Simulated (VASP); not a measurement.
# InBi (P4/nmm) in VASP: single point with PBEsol

Aim: the single point of InBi with PBEsol.

Program: VASP 6.6.1. These are calculated values, not measurements. Logs are shortened: lines on timing, memory, paths and dates and some standing lists are left out, and cuts for length are marked.

### Step 1. The cell of the first run

The structure is tetragonal, space group P4/nmm (No. 129). Conventional cell: a = 4.967 Å, b = 4.967 Å, c = 5.260 Å, α = 90.00°, β = 90.00°, γ = 90.00°. In (site symmetry -4m2) has 8 Bi at 3.27 to 4.00 Å and 4 In at 3.51 Å within 4.3 Å. Bi (site symmetry 4mm) has 8 In at 3.27 to 4.00 Å and 4 Bi at 3.66 Å within 4.3 Å.

### Step 2. Single point, PBEsol (strained)

Contents of INCAR:

```
SYSTEM = InBi
ALGO = Normal
EDIFF = 1E-6
ENCUT = 520
GGA = PS
ISIF = 2
ISMEAR = 0
LASPH = .True.
LCHARG = .True.
LELF = .True.
LREAL = .False.
LVHAR = .True.
LWAVE = .False.
NBANDS = 36
NELM = 100
PREC = Accurate
SIGMA = 0.1
```

Contents of KPOINTS:

```
k-points
0
Gamma
  8 8 10
  0 0 0
```

Contents of POSCAR:

```
InBi
1.0
    4.9674257600      0.0000000000      0.0000000000
    0.0000000000      4.9674257600      0.0000000000
    0.0000000000      0.0000000000      5.2602564000
In Bi
2 2
Direct
    0.0000000000      0.0000000000      0.0000000000
    0.5000000000      0.5000000000      0.0000000000
    0.0000000000      0.5000000000      0.4030678703
    0.5000000000      0.0000000000      0.5969321297
```

Potentials or basis: VASP PAW PBE potentials, release 64 (In_d, Bi_d).

Run with:

```sh
$ cat potpaw_PBE.64/In_d/POTCAR potpaw_PBE.64/Bi_d/POTCAR > POTCAR
$ mpirun -np 1 vasp_std > vasp.out
```

OUTCAR:

```text
SYSTEM = InBi
   EDIFF = 1E-6
   ENCUT = 520
   GGA = PS
   ISIF = 2
   ISMEAR = 0
   LASPH = .True.
   LREAL = .False.
   NELM = 100
   PREC = Accurate

 ion  position               nearest neighbor table
   1  0.000  0.000  0.000-   3 3.27   4 3.27   3 3.27   4 3.27   2 3.51   2 3.51   2 3.51   2 3.51

   2  0.500  0.500  0.000-   3 3.27   4 3.27   4 3.27   3 3.27   1 3.51   1 3.51   1 3.51   1 3.51

   3  0.000  0.500  0.403-   1 3.27   2 3.27   1 3.27   2 3.27   4 3.66   4 3.66   4 3.66   4 3.66

   4  0.500  0.000  0.597-   1 3.27   2 3.27   2 3.27   1 3.27   3 3.66   3 3.66   3 3.66   3 3.66

  LATTYP: Found a simple tetragonal cell.
 ALAT       =     4.9674257600
 C/A-ratio  =     1.0589501795

  Lattice vectors:

 A1 = (   4.9674257600,   0.0000000000,   0.0000000000)
 A2 = (   0.0000000000,   4.9674257600,   0.0000000000)
 A3 = (   0.0000000000,   0.0000000000,   5.2602564000)

Analysis of symmetry for initial positions (statically):
=====================================================================
 Subroutine PRICEL returns:
 Original cell was already a primitive cell.

 Routine SETGRP: Setting up the symmetry group for a
 simple tetragonal supercell.

 Subroutine GETGRP returns: Found 16 space group operations
 (whereof  8 operations were pure point group operations)
 out of a pool of 16 trial point group operations.

The static configuration has the point symmetry D_2d.
 The point group associated with its full space group is D_4h.

Analysis of symmetry for dynamics (positions and initial velocities):
=====================================================================
 Subroutine PRICEL returns:
 Original cell was already a primitive cell.

 Routine SETGRP: Setting up the symmetry group for a
 simple tetragonal supercell.

 Subroutine GETGRP returns: Found 16 space group operations
 (whereof  8 operations were pure point group operations)
 out of a pool of 16 trial point group operations.

The dynamic configuration has the point symmetry D_2d.
 The point group associated with its full space group is D_4h.

 Subroutine INISYM returns: Found 16 space group operations
 (whereof  8 operations are pure point group operations),
 and found     1 'primitive' translations

----------------------------------------------------------------------------------------

                                     Primitive cell

  volume of cell :     129.7985

  direct lattice vectors                    reciprocal lattice vectors
     4.967425760  0.000000000  0.000000000     0.201311514  0.000000000  0.000000000
     0.000000000  4.967425760  0.000000000     0.000000000  0.201311514  0.000000000
     0.000000000  0.000000000  5.260256400     0.000000000  0.000000000  0.190104802

  length of vectors
     4.967425760  4.967425760  5.260256400     0.201311514  0.201311514  0.190104802

  position of ions in fractional coordinates (direct lattice)
     0.000000000  0.000000000  0.000000000
     0.500000000  0.500000000  0.000000000
     0.000000000  0.500000000  0.403067870
     0.500000000  0.000000000  0.596932130

  ion indices of the primitive-cell ions
   primitive index   ion index
                 1           1
                 2           2
                 3           3
                 4           4

----------------------------------------------------------------------------------------

 KPOINTS: k-points

Automatic generation of k-mesh.
 Grid dimensions read from file:
 generate k-points for:    8    8   10

 Generating k-lattice:

  Cartesian coordinates                     Fractional coordinates (reciprocal lattice)
     0.025163939  0.000000000  0.000000000     0.125000000  0.000000000  0.000000000
     0.000000000  0.025163939  0.000000000     0.000000000  0.125000000  0.000000000
     0.000000000  0.000000000  0.019010480     0.000000000  0.000000000  0.100000000

  Length of vectors
     0.025163939  0.025163939  0.019010480

  Shift w.r.t. Gamma in fractional coordinates (k-lattice)
     0.000000000  0.000000000  0.000000000

 Subroutine IBZKPT returns following result:
 ===========================================

 Found     90 irreducible k-points:

 Following reciprocal coordinates:
            Coordinates               Weight
  0.000000  0.000000  0.000000      1.000000
  0.125000  0.000000  0.000000      4.000000
  0.250000  0.000000  0.000000      4.000000
  0.375000  0.000000  0.000000      4.000000
  0.500000  0.000000  0.000000      2.000000
  0.125000  0.125000  0.000000      4.000000
[... 16 lines left out ...]
  0.375000  0.125000  0.100000     16.000000
  0.500000  0.125000  0.100000      8.000000
 [... further k-points ...]
   k-points           NKPTS =     90   k-points in BZ     NKDIM =     90   number of bands    NBANDS=     36
   number of dos      NEDOS =    301   number of ions     NIONS =      4
   total plane-waves  NPLWV =  64000
   dimension x,y,z NGX =    40 NGY =   40 NGZ =   40
   dimension x,y,z NGXF=    80 NGYF=   80 NGZF=   80
   ions per type =               2   2
   NGX,Y,Z   is equivalent  to a cutoff of  13.39, 13.39, 12.64 a.u.
   NGXF,Y,Z  is equivalent  to a cutoff of  26.77, 26.77, 25.28 a.u.
 SYSTEM =  InBi
   PREC   = accura    normal or accurate (medium, high low for compatibility)
   ISTART =      0    job   : 0-new  1-cont  2-samecut
   ICHARG =      2    charge: 1-file 2-atom 10-const
   ISPIN  =      1    spin polarized calculation?
   LNONCOLLINEAR =      F non collinear calculations
   LSORBIT =      F    spin-orbit coupling
   LASPH  =      T    aspherical Exc in radial PAW
   ENCUT  =  520.0 eV  38.22 Ry    6.18 a.u.   9.24  9.24  9.78*2*pi/ulx,y,z
   NELM   =    100;   NELMIN=  2; NELMDL= -5     # of ELM steps
   EDIFF  = 0.1E-05   stopping-criterion for ELM
   LREAL  =      F    real-space projection
   EDIFFG = 0.1E-04   stopping-criterion for IOM
   NSW    =      0    number of steps for IOM
   IBRION =     -1    ionic relax: 0-MD 1-quasi-New 2-CG
   NFREE  =      0    steps in history (QN), initial steepest desc. (CG)
   ISIF   =      2    stress and relaxation
   ISYM   =      2    0-nonsym 1-usesym 2-fastsym
   POTIM  = 0.5000    time-step for ionic-motion
   TEBEG  =    0.0;   TEEND  =   0.0 temperature during run
   PSTRESS=    0.0 pullay stress
   NELECT =      56.0000    total number of electrons
   NUPDOWN=      -1.0000    fix difference up-down
   EMIN   =  10.00;   EMAX   =-10.00  energy-range for DOS
   EFERMI =   0.00;   METHOD = LEGACY
   ISMEAR =     0;   SIGMA  =   0.10  broadening in eV -4-tet -1-fermi 0-gaus
   EFERMI_NEDOS =   21; number of points for ismear=-14 and -15
   IALGO  =     38    algorithm
   IMIX   =      4    mixing-type and parameters
     AMIX     =   0.40;   BMIX     =  1.00
     AMIX_MAG =   1.60;   BMIX_MAG =  1.00
  volume/ion in A,a.u.               =      32.45       218.98
  Fermi-wavevector in a.u.,A,eV,Ry     =   1.237032  2.337652 20.820291  1.530248
  Thomas-Fermi vector in A             =   2.371616
   LORBIT       =      0    0 simple, 1 ext, 2 COOP (PROOUT), +10 PAW based schemes
   GGA     = PS    functional components
   LHFCALC =     F    Hartree Fock is set to
   AEXX    =    0.0000 exact exchange contribution
   IVDW    =     0    specifies the selected vdW correction
   LEPSILON=     F    determine dielectric tensor
   LRPA    =     F    only Hartree local field effects (RPA)
 non-spin polarized calculation
 Gauss-broadening in eV      SIGMA  =   0.10
  energy-cutoff  :      520.00
  volume of cell :      129.80
 maximum number of plane-waves:      3524
 NGX is ok and might be reduce to    40
   NGX = 19   NGY = 19   NGZ = 19

 number of electron      56.0000012 magnetization

 Free energy of the ion-electron system (eV)
  ---------------------------------------------------
  ext. energy  EPLUGINS =         0.00000000
  ---------------------------------------------------
  free energy    TOTEN  =       -14.43188928 eV

  energy without entropy =      -14.42832670  energy(sigma->0) =      -14.43010799

 E-fermi :   6.0269     XC(G=0):  -9.7844

 val. band max:        5.9913939695   @ k =   0.1250   0.0000   0.0000
 cond. band min:       6.0465651531   @ k =   0.2500   0.0000   0.3000
 fundamental gap:      0.0551711836
 Fermi energy:         6.0269346015

 k-point     1 :       0.0000    0.0000    0.0000
  band No.  band energies     occupation
      1     -16.5822      2.00000
      2     -16.5576      2.00000
      3     -16.5308      2.00000
      4     -16.5271      2.00000
      5     -16.5271      2.00000
      6     -16.5267      2.00000
[... 28 lines left out ...]
     35      11.6638      0.00000
     36      11.9609      0.00000

 k-point     2 :       0.1250    0.0000    0.0000
  band No.  band energies     occupation
      1     -16.5801      2.00000
      2     -16.5555      2.00000
      3     -16.5364      2.00000
      4     -16.5299      2.00000
      5     -16.5287      2.00000
      6     -16.5249      2.00000
[... 28 lines left out ...]
     35      11.6014      0.00000
     36      11.6886      0.00000

 k-point     3 :       0.2500    0.0000    0.0000
  band No.  band energies     occupation
      1     -16.5741      2.00000
      2     -16.5499      2.00000
      3     -16.5418      2.00000
      4     -16.5350      2.00000
      5     -16.5345      2.00000
      6     -16.5187      2.00000
[... 28 lines left out ...]
     35      11.2329      0.00000
     36      11.7043      0.00000
[... 742 lines left out ...]
 k-point    23 :       0.3750    0.1250    0.1000
  band No.  band energies     occupation
      1     -16.5629      2.00000
      2     -16.5481      2.00000
      3     -16.5434      2.00000
      4     -16.5409      2.00000
      5     -16.5327      2.00000
      6     -16.5209      2.00000
[... 28 lines left out ...]
     35      10.7902      0.00000
     36      11.9343      0.00000

 k-point    24 :       0.5000    0.1250    0.1000
  band No.  band energies     occupation
      1     -16.5542      2.00000
      2     -16.5542      2.00000
      3     -16.5427      2.00000
      4     -16.5427      2.00000
      5     -16.5278      2.00000
      6     -16.5278      2.00000
[... 28 lines left out ...]
     35      10.9906      0.00000
     36      10.9906      0.00000

 [... further k-points ...]

------------------------ aborting loop because EDIFF is reached ----------------------------------------

  FORCE on cell =-STRESS in cart. coord.  units (eV):
  Direction    XX          YY          ZZ          XY          YZ          ZX
  --------------------------------------------------------------------------------------
  -------------------------------------------------------------------------------------
  Total       -3.0476053     -3.0476053     -3.7949506      0.0000000      0.0000000      0.0000000
  in kB      -37.6183395    -37.6183395    -46.8432505      0.0000000      0.0000000      0.0000000
  external PRESSURE =     -40.6933098 kB  Pullay stress =       0.0000000 kB

 VOLUME and BASIS-vectors are now :
 -----------------------------------------------------------------------------
  energy-cutoff  :      520.00
  volume of cell :      129.80
      direct lattice vectors                 reciprocal lattice vectors
     4.967425760  0.000000000  0.000000000     0.201311514  0.000000000  0.000000000
     0.000000000  4.967425760  0.000000000     0.000000000  0.201311514  0.000000000
     0.000000000  0.000000000  5.260256400     0.000000000  0.000000000  0.190104802

 POSITION                                       TOTAL-FORCE (eV/Angst)
 -----------------------------------------------------------------------------------
      0.00000      0.00000      0.00000         0.000000     -0.000000      0.000000
      2.48371      2.48371      0.00000         0.000000     -0.000000      0.000000
      0.00000      2.48371      2.12024        -0.000000     -0.000000     -0.263477
      2.48371      0.00000      3.14002         0.000000      0.000000      0.263477
 -----------------------------------------------------------------------------------
    total drift:                               -0.000000      0.000000     -0.000000

  FREE ENERGIE OF THE ION-ELECTRON SYSTEM (eV)
  ---------------------------------------------------
  free  energy   TOTEN  =       -14.4318892754 eV

  energy  without entropy=      -14.4283266951  energy(sigma->0) =      -14.43010799
```

Wall time 2.6 min (1 thread of AMD EPYC 9R45 (Zen 5), shared host); peak memory 0.45 GiB.

Results:

```yaml
Free_energy: -14.4319 eV
Pressure: -4.1 GPa
Largest_force: 0.263 eV/Å
Band_gap_on_the_k_mesh: zero (bands 28 and 29 overlap by 1.30 eV)
```

Forces in eV/Å, atoms in the order of the input:
```
In   0.000  0.000  0.000
In   0.000  0.000  0.000
Bi   0.000  0.000 -0.263
Bi   0.000  0.000  0.263
```

Caveat: the cell differs from its parent crystal (strained); the cell stands under tension; the PAW data sets were made with another functional, which shifts forces and pressure a little; spin-orbit coupling is left out, which moves the levels of the heavy elements.

The gap in the log of VASP goes by the Fermi energy; the results here count the filled bands.